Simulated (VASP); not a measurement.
# ScBe5 (P6/mmm) in VASP: further runs

Runs on ScBe5. Level: PBEsol. Tasks: single point.

Program: VASP 6.6.1. These are calculated values, not measurements. Logs are shortened: lines on timing, memory, paths and dates and some standing lists are left out, and cuts for length are marked.

### 1 The cell of the first run

It takes space group P6/mmm (No. 191, hexagonal). Conventional cell: a = 4.616 Å, b = 4.616 Å, c = 3.592 Å, α = 90.00°, β = 90.00°, γ = 120.00°. Sc (site symmetry 6/mmm) has 18 Be at 2.66 to 2.92 Å and 2 Sc at 3.59 Å within 3.6 Å. Be (site symmetry -6m2) has 9 Be at 2.24 to 2.66 Å and 3 Sc at 2.66 Å within 3.0 Å. Within 3.0 Å of Be (site symmetry mmm) lie 8 Be at 2.24 to 2.31 Å and 4 Sc at 2.92 Å.

### 2 Single point, PBEsol

INCAR

```
SYSTEM = ScBe5
PREC     = Accurate       ! precision mode
ENCUT    = 600            ! plane-wave cutoff, eV
EDIFF    = 1E-6           ! SCF threshold, eV
ISMEAR   = -1             ! smearing method
SIGMA    = 0.1            ! smearing width, eV
LREAL    = .FALSE.        ! projectors in reciprocal space
LASPH    = .TRUE.         ! aspherical terms in the spheres
NELM     = 120            ! most SCF steps
ALGO     = Normal         ! electronic algorithm
ISIF     = 2              ! what is computed and relaxed
LWAVE    = .FALSE.        ! write WAVECAR
LCHARG   = .FALSE.        ! write CHGCAR
GGA      = PS             ! functional
NBANDS   = 20             ! bands
GGA_COMPAT= .FALSE.
```

KPOINTS

```
Automatic mesh
0
G
  6 6 7
  0 0 0
```

POSCAR

```
ScBe5
1.0
    4.6158177057      0.0000000000      0.0000000000
   -2.3079088579      3.9974153922      0.0000000000
    0.0000000000      0.0000000000      3.5919884735
Sc Be
1 5
Direct
    0.0000000000      0.0000000000      0.0000000000
    0.3333333333      0.6666666667      0.0000000000
    0.6666666667      0.3333333333      0.0000000000
    0.5000000000      0.0000000000      0.5000000000
    0.5000000000      0.5000000000      0.5000000000
    0.0000000000      0.5000000000      0.5000000000
```

Potentials or basis: VASP PAW PBE potentials, release 64 (Sc_sv, Be).

On the command line:

```
$ cat potpaw_PBE.64/Sc_sv/POTCAR potpaw_PBE.64/Be/POTCAR > POTCAR
$ mpirun -np 1 vasp_std > vasp.out
```

OUTCAR:

```text
SYSTEM = ScBe5
   PREC = Accurate
   ENCUT = 600
   EDIFF = 1E-6
   ISMEAR = -1
   LREAL = .FALSE.
   LASPH = .TRUE.
   NELM = 120
   ISIF = 2
   GGA = PS

 ion  position               nearest neighbor table
   1  0.000  0.000  0.000-   3 2.66   2 2.66   3 2.66   2 2.66   2 2.66   3 2.66
   2  0.333  0.667  0.000-   6 2.24   6 2.24   4 2.24   4 2.24   5 2.24   5 2.24   1 2.66   1 2.66
                             1 2.66
   3  0.667  0.333  0.000-   6 2.24   6 2.24   4 2.24   4 2.24   5 2.24   5 2.24   1 2.66   1 2.66
                             1 2.66
   4  0.500  0.000  0.500-   2 2.24   3 2.24   2 2.24   3 2.24   6 2.31   6 2.31   5 2.31   5 2.31

   5  0.500  0.500  0.500-   2 2.24   3 2.24   2 2.24   3 2.24   6 2.31   6 2.31   4 2.31   4 2.31

   6  0.000  0.500  0.500-   2 2.24   3 2.24   2 2.24   3 2.24   4 2.31   4 2.31   5 2.31   5 2.31

  LATTYP: Found a hexagonal cell.
 ALAT       =     4.6158177057
 C/A-ratio  =     0.7781911467

  Lattice vectors:

 A1 = (   4.6158177057,   0.0000000000,   0.0000000000)
 A2 = (  -2.3079088579,   3.9974153922,   0.0000000000)
 A3 = (   0.0000000000,   0.0000000000,   3.5919884735)

Analysis of symmetry for initial positions (statically):
=====================================================================
 Subroutine PRICEL returns:
 Original cell was already a primitive cell.

 Routine SETGRP: Setting up the symmetry group for a
 hexagonal supercell.

 Subroutine GETGRP returns: Found 24 space group operations
 (whereof 24 operations were pure point group operations)
 out of a pool of 24 trial point group operations.

The static configuration has the point symmetry D_6h.

Analysis of symmetry for dynamics (positions and initial velocities):
=====================================================================
 Subroutine PRICEL returns:
 Original cell was already a primitive cell.

 Routine SETGRP: Setting up the symmetry group for a
 hexagonal supercell.

 Subroutine GETGRP returns: Found 24 space group operations
 (whereof 24 operations were pure point group operations)
 out of a pool of 24 trial point group operations.

The dynamic configuration has the point symmetry D_6h.

 Subroutine INISYM returns: Found 24 space group operations
 (whereof 24 operations are pure point group operations),
 and found     1 'primitive' translations

----------------------------------------------------------------------------------------
[... 103 lines left out ...]
   EDIFFG = 0.1E-04   stopping-criterion for IOM
   NSW    =      0    number of steps for IOM
   IBRION =     -1    ionic relax: 0-MD 1-quasi-New 2-CG
   NFREE  =      0    steps in history (QN), initial steepest desc. (CG)
   ISIF   =      2    stress and relaxation
   ISYM   =      2    0-nonsym 1-usesym 2-fastsym
   POTIM  = 0.5000    time-step for ionic-motion
   TEBEG  =    0.0;   TEEND  =   0.0 temperature during run
   PSTRESS=    0.0 pullay stress
   NELECT =      21.0000    total number of electrons
   NUPDOWN=      -1.0000    fix difference up-down
   EMIN   =  10.00;   EMAX   =-10.00  energy-range for DOS
   EFERMI =   0.00;   METHOD = LEGACY
   ISMEAR =    -1;   SIGMA  =   0.10  broadening in eV -4-tet -1-fermi 0-gaus
   EFERMI_NEDOS =   21; number of points for ismear=-14 and -15
   IALGO  =     38    algorithm
   IMIX   =      4    mixing-type and parameters
     AMIX     =   0.40;   BMIX     =  1.00
     AMIX_MAG =   1.60;   BMIX_MAG =  1.00
  volume/ion in A,a.u.               =      11.05        74.54
  Fermi-wavevector in a.u.,A,eV,Ry     =   1.116076  2.109077 16.947756  1.245625
  Thomas-Fermi vector in A             =   2.252686
   LORBIT       =      0    0 simple, 1 ext, 2 COOP (PROOUT), +10 PAW based schemes
   GGA     = PS    functional components
   LHFCALC =     F    Hartree Fock is set to
   AEXX    =    0.0000 exact exchange contribution
   IVDW    =     0    specifies the selected vdW correction
   LEPSILON=     F    determine dielectric tensor
   LRPA    =     F    only Hartree local field effects (RPA)
 non-spin polarized calculation
  energy-cutoff  :      600.00
  volume of cell :       66.28
 maximum number of plane-waves:      2241
 NGX is ok and might be reduce to    40
   NGX = 19   NGY = 19   NGZ = 15

 number of electron      21.0000001 magnetization

 Free energy of the ion-electron system (eV)
  ---------------------------------------------------
  ext. energy  EPLUGINS =         0.00000000
  ---------------------------------------------------
  free energy    TOTEN  =       -27.68445437 eV

  energy without entropy =      -27.62883408  energy(sigma->0) =      -27.65664422

 E-fermi :   4.7235     XC(G=0): -10.3265

 val. band max:        4.7104551957   @ k =   0.1667   0.1667   0.1429
 cond. band min:       4.7952581738   @ k =   0.3333   0.3333   0.0000
 fundamental gap:      0.0848029781
 Fermi energy:         4.7235265626

 k-point     1 :       0.0000    0.0000    0.0000
  band No.  band energies     occupation
      1     -44.0483      2.00000
      2     -22.8169      2.00000
      3     -22.8169      2.00000
      4     -22.7067      2.00000
      5      -3.8964      2.00000
      6       1.6589      2.00000
[... 541 lines left out ...]
     19      11.1191      0.00000
     20      11.9092      0.00000

 [... further k-points ...]

------------------------ aborting loop because EDIFF is reached ----------------------------------------

  FORCE on cell =-STRESS in cart. coord.  units (eV):
  Direction    XX          YY          ZZ          XY          YZ          ZX
  --------------------------------------------------------------------------------------
  -------------------------------------------------------------------------------------
  Total       -3.1502624     -3.1502624     -2.7745071      0.0000000      0.0000000      0.0000000
  in kB      -76.1543044    -76.1543043    -67.0708122      0.0000001      0.0000000      0.0000000
  external PRESSURE =     -73.1264736 kB  Pullay stress =       0.0000000 kB

 VOLUME and BASIS-vectors are now :
 -----------------------------------------------------------------------------
  energy-cutoff  :      600.00
  volume of cell :       66.28
      direct lattice vectors                 reciprocal lattice vectors
     4.615817706  0.000000000  0.000000000     0.216646337  0.125080821  0.000000000
    -2.307908858  3.997415392  0.000000000     0.000000000  0.250161642  0.000000000
     0.000000000  0.000000000  3.591988473     0.000000000  0.000000000  0.278397330

 POSITION                                       TOTAL-FORCE (eV/Angst)
 -----------------------------------------------------------------------------------
      0.00000      0.00000      0.00000        -0.000000      0.000000     -0.000000
     -0.00000      2.66494      0.00000        -0.000000      0.000000      0.000000
      2.30791      1.33247      0.00000         0.000000     -0.000000     -0.000000
      2.30791      0.00000      1.79599        -0.000000      0.000000     -0.000000
      1.15395      1.99871      1.79599        -0.000000      0.000000     -0.000000
     -1.15395      1.99871      1.79599        -0.000000      0.000000     -0.000000
 -----------------------------------------------------------------------------------
    total drift:                                0.000000     -0.000000      0.000000

  FREE ENERGIE OF THE ION-ELECTRON SYSTEM (eV)
  ---------------------------------------------------
  free  energy   TOTEN  =       -27.6844543706 eV

  energy  without entropy=      -27.6288340754  energy(sigma->0) =      -27.65664422
```

OSZICAR:

```text
N       E                     dE             d eps       ncg     rms          rms(c)
DAV:   1     0.127959753134E+03    0.12796E+03   -0.92043E+03  1128   0.106E+03
DAV:   2    -0.239748176524E+02   -0.15193E+03   -0.14773E+03  1120   0.316E+02
DAV:   3    -0.307879771061E+02   -0.68132E+01   -0.65910E+01  1696   0.638E+01
DAV:   4    -0.309594991580E+02   -0.17152E+00   -0.17061E+00  1656   0.112E+01
DAV:   5    -0.309621107605E+02   -0.26116E-02   -0.26105E-02  1636   0.139E+00    0.827E+00
DAV:   6    -0.277805254363E+02    0.31816E+01   -0.56440E+00  1772   0.237E+01    0.228E+00
DAV:   7    -0.277032550228E+02    0.77270E-01   -0.84266E-01  1756   0.514E+00    0.125E+00
DAV:   8    -0.277026308981E+02    0.62412E-03   -0.24101E-01  1580   0.529E+00    0.101E+00
DAV:   9    -0.277010900150E+02    0.15409E-02   -0.24108E-01  1600   0.460E+00    0.663E-01
DAV:  10    -0.276844857828E+02    0.16604E-01   -0.59177E-02  1628   0.235E+00    0.569E-02
DAV:  11    -0.276845053731E+02   -0.19590E-04   -0.22498E-03  1808   0.317E-01    0.382E-02
DAV:  12    -0.276844536343E+02    0.51739E-04   -0.22278E-04  1768   0.141E-01    0.707E-03
DAV:  13    -0.276844543706E+02   -0.73628E-06   -0.31119E-06  1512   0.130E-02
   1 F= -.27684454E+02 E0= -.27656644E+02  d E =-.556203E-01
```

Run time: 60 s. Hardware: 1 thread of Intel Xeon 8481C, shared host; peak memory 0.22 GiB.

What came out:

```
Free energy            : -27.6845 eV
Pressure               : -7.3 GPa
Band gap on the k mesh : zero (an odd number of electrons rules out a gap without spin polarisation)
```

Caveat: the cell stands under tension; the PAW data sets were made with another functional, which shifts forces and pressure a little.

### 3 Single point, PBEsol

This run uses another cell than the first one, of 9.65 Å³/atom.

INCAR

```
  PREC = Accurate
  ENCUT = 600
  EDIFF = 1E-6
  ISMEAR = -1
  SIGMA = 0.1
  LREAL = False
  LASPH = True
  NELM = 120
  ALGO = Normal
  ISIF = 2
  LWAVE = False
  LCHARG = False
  GGA = PS
  NBANDS = 20
  GGA_COMPAT = False
```

KPOINTS

```
regular mesh
0
Gamma
  6 6 7
```

Changes to POSCAR since step 2:

```diff
@@ -2,5 +2,5 @@
 1.0
-    4.6158177057      0.0000000000      0.0000000000
-   -2.3079088579      3.9974153922      0.0000000000
-    0.0000000000      0.0000000000      3.5919884735
+    4.4122080420      0.0000000000      0.0000000000
+   -2.2061040259      3.8210842510      0.0000000000
+    0.0000000000      0.0000000000      3.4335412359
 Sc Be
```

Potentials or basis: VASP PAW PBE potentials, release 64 (Sc_sv, Be).

On the command line:

```
$ cat potpaw_PBE.64/Sc_sv/POTCAR potpaw_PBE.64/Be/POTCAR > POTCAR
$ mpirun -np 1 vasp_std > vasp.out
```

It took 33 s on 1 thread of Intel Xeon (Emerald Rapids), shared host; peak memory 0.2 GiB.

The run converged. Its results:

| Item | Value |
| --- | --- |
| Free energy | -27.7173 eV |
| Pressure | 7.5 GPa |
| Band gap on the k mesh | zero (an odd number of electrons rules out a gap without spin polarisation) |

Stress tensor (GPa, compression positive):
```
6.78 0.00 0.00
0.00 6.78 0.00
0.00 0.00 8.81
```

Levels at points of the mesh, in eV from the Fermi level:
```
           k point  band 9  band 10  band 11  band 12  band 13  band 14
(0.00, 0.00, 0.00)   -1.46    -0.56    -0.56    -0.01     2.97     2.97
(0.50, 0.00, 0.00)   -0.99     0.58     0.85     1.53     2.42     3.01
```

Caveat: the cell stands under pressure; the PAW data sets were made with another functional, which shifts forces and pressure a little.

### 4 Single point, PBEsol

This run uses another cell than the first one, of 10.77 Å³/atom.

INCAR

```
  PREC = Accurate
  ENCUT = 600
  EDIFF = 1E-6
  ISMEAR = -1
  SIGMA = 0.1
  LREAL = F
  LASPH = T
  NELM = 120
  ALGO = Normal
  ISIF = 2
  LWAVE = F
  LCHARG = T
  GGA = PS
  LELF = T
  LVHAR = T
  NBANDS = 20
  GGA_COMPAT = F
```

KPOINTS is that of step 3.

Changes to POSCAR since step 3:

```diff
@@ -2,5 +2,5 @@
 1.0
-    4.4122080420      0.0000000000      0.0000000000
-   -2.2061040259      3.8210842510      0.0000000000
-    0.0000000000      0.0000000000      3.4335412359
+    4.5765322455      0.0000000000      0.0000000000
+   -2.2882661278      3.9633931857      0.0000000000
+    0.0000000000      0.0000000000      3.5614168763
 Sc Be
```

On the command line:

```
$ cat potpaw_PBE.64/Sc_sv/POTCAR potpaw_PBE.64/Be/POTCAR > POTCAR
$ mpirun -np 1 vasp_std > vasp.out
```

Wall time 61 s (1 thread of Intel Xeon 8481C, shared host); peak memory 0.22 GiB.

The run converged. Its results:

```
Free energy            : -27.7488 eV
Pressure               : -5.0 GPa
Band gap on the k mesh : zero (an odd number of electrons rules out a gap without spin polarisation)
```

Stress tensor (GPa, compression positive):
```
-5.39  0.00  0.00
 0.00 -5.39  0.00
 0.00  0.00 -4.31
```

Levels at points of the mesh, in eV from the Fermi level:
```
           k point  band 7  band 8  band 9  band 10  band 11  band 12  band 13  band 14  band 15  band 16
(0.00, 0.00, 0.00)   -2.49   -2.49   -1.39    -0.62    -0.62    -0.02     2.66     2.66     5.01     5.40
(0.50, 0.00, 0.00)   -2.84   -2.79   -0.90     0.56     0.79     1.39     2.18     2.70     3.25     4.48
```

Caveat: the cell stands under tension; the PAW data sets were made with another functional, which shifts forces and pressure a little.

### 5 Overview

```csv
cell,gap on the mesh (eV),pressure (GPa)
"a = 4.616, b = 4.616, c = 3.592 Å, angles 90.0, 90.0, 120.0°, 6 atoms",none,-7.3
"a = 4.412, b = 4.412, c = 3.434 Å, angles 90.0, 90.0, 120.0°, 6 atoms",none,7.5
"a = 4.577, b = 4.577, c = 3.561 Å, angles 90.0, 90.0, 120.0°, 6 atoms",none,-5.0
```

Alike in all rows: task single point; level PBEsol; potentials or basis VASP PAW PBE potentials, release 64 (Sc_sv, Be); no spin polarisation; k mesh 6 × 6 × 7; cutoff (eV) 600; smearing fermi-dirac 0.1 eV.

Caveats: the PAW data sets were made with another functional, which shifts forces and pressure a little; the cell stands under tension (at least some runs); the cell stands under pressure (at least some runs).

Absolute energies hang on the potentials; compare differences alone.

The gap in the log of VASP goes by the Fermi energy; the results here count the filled bands.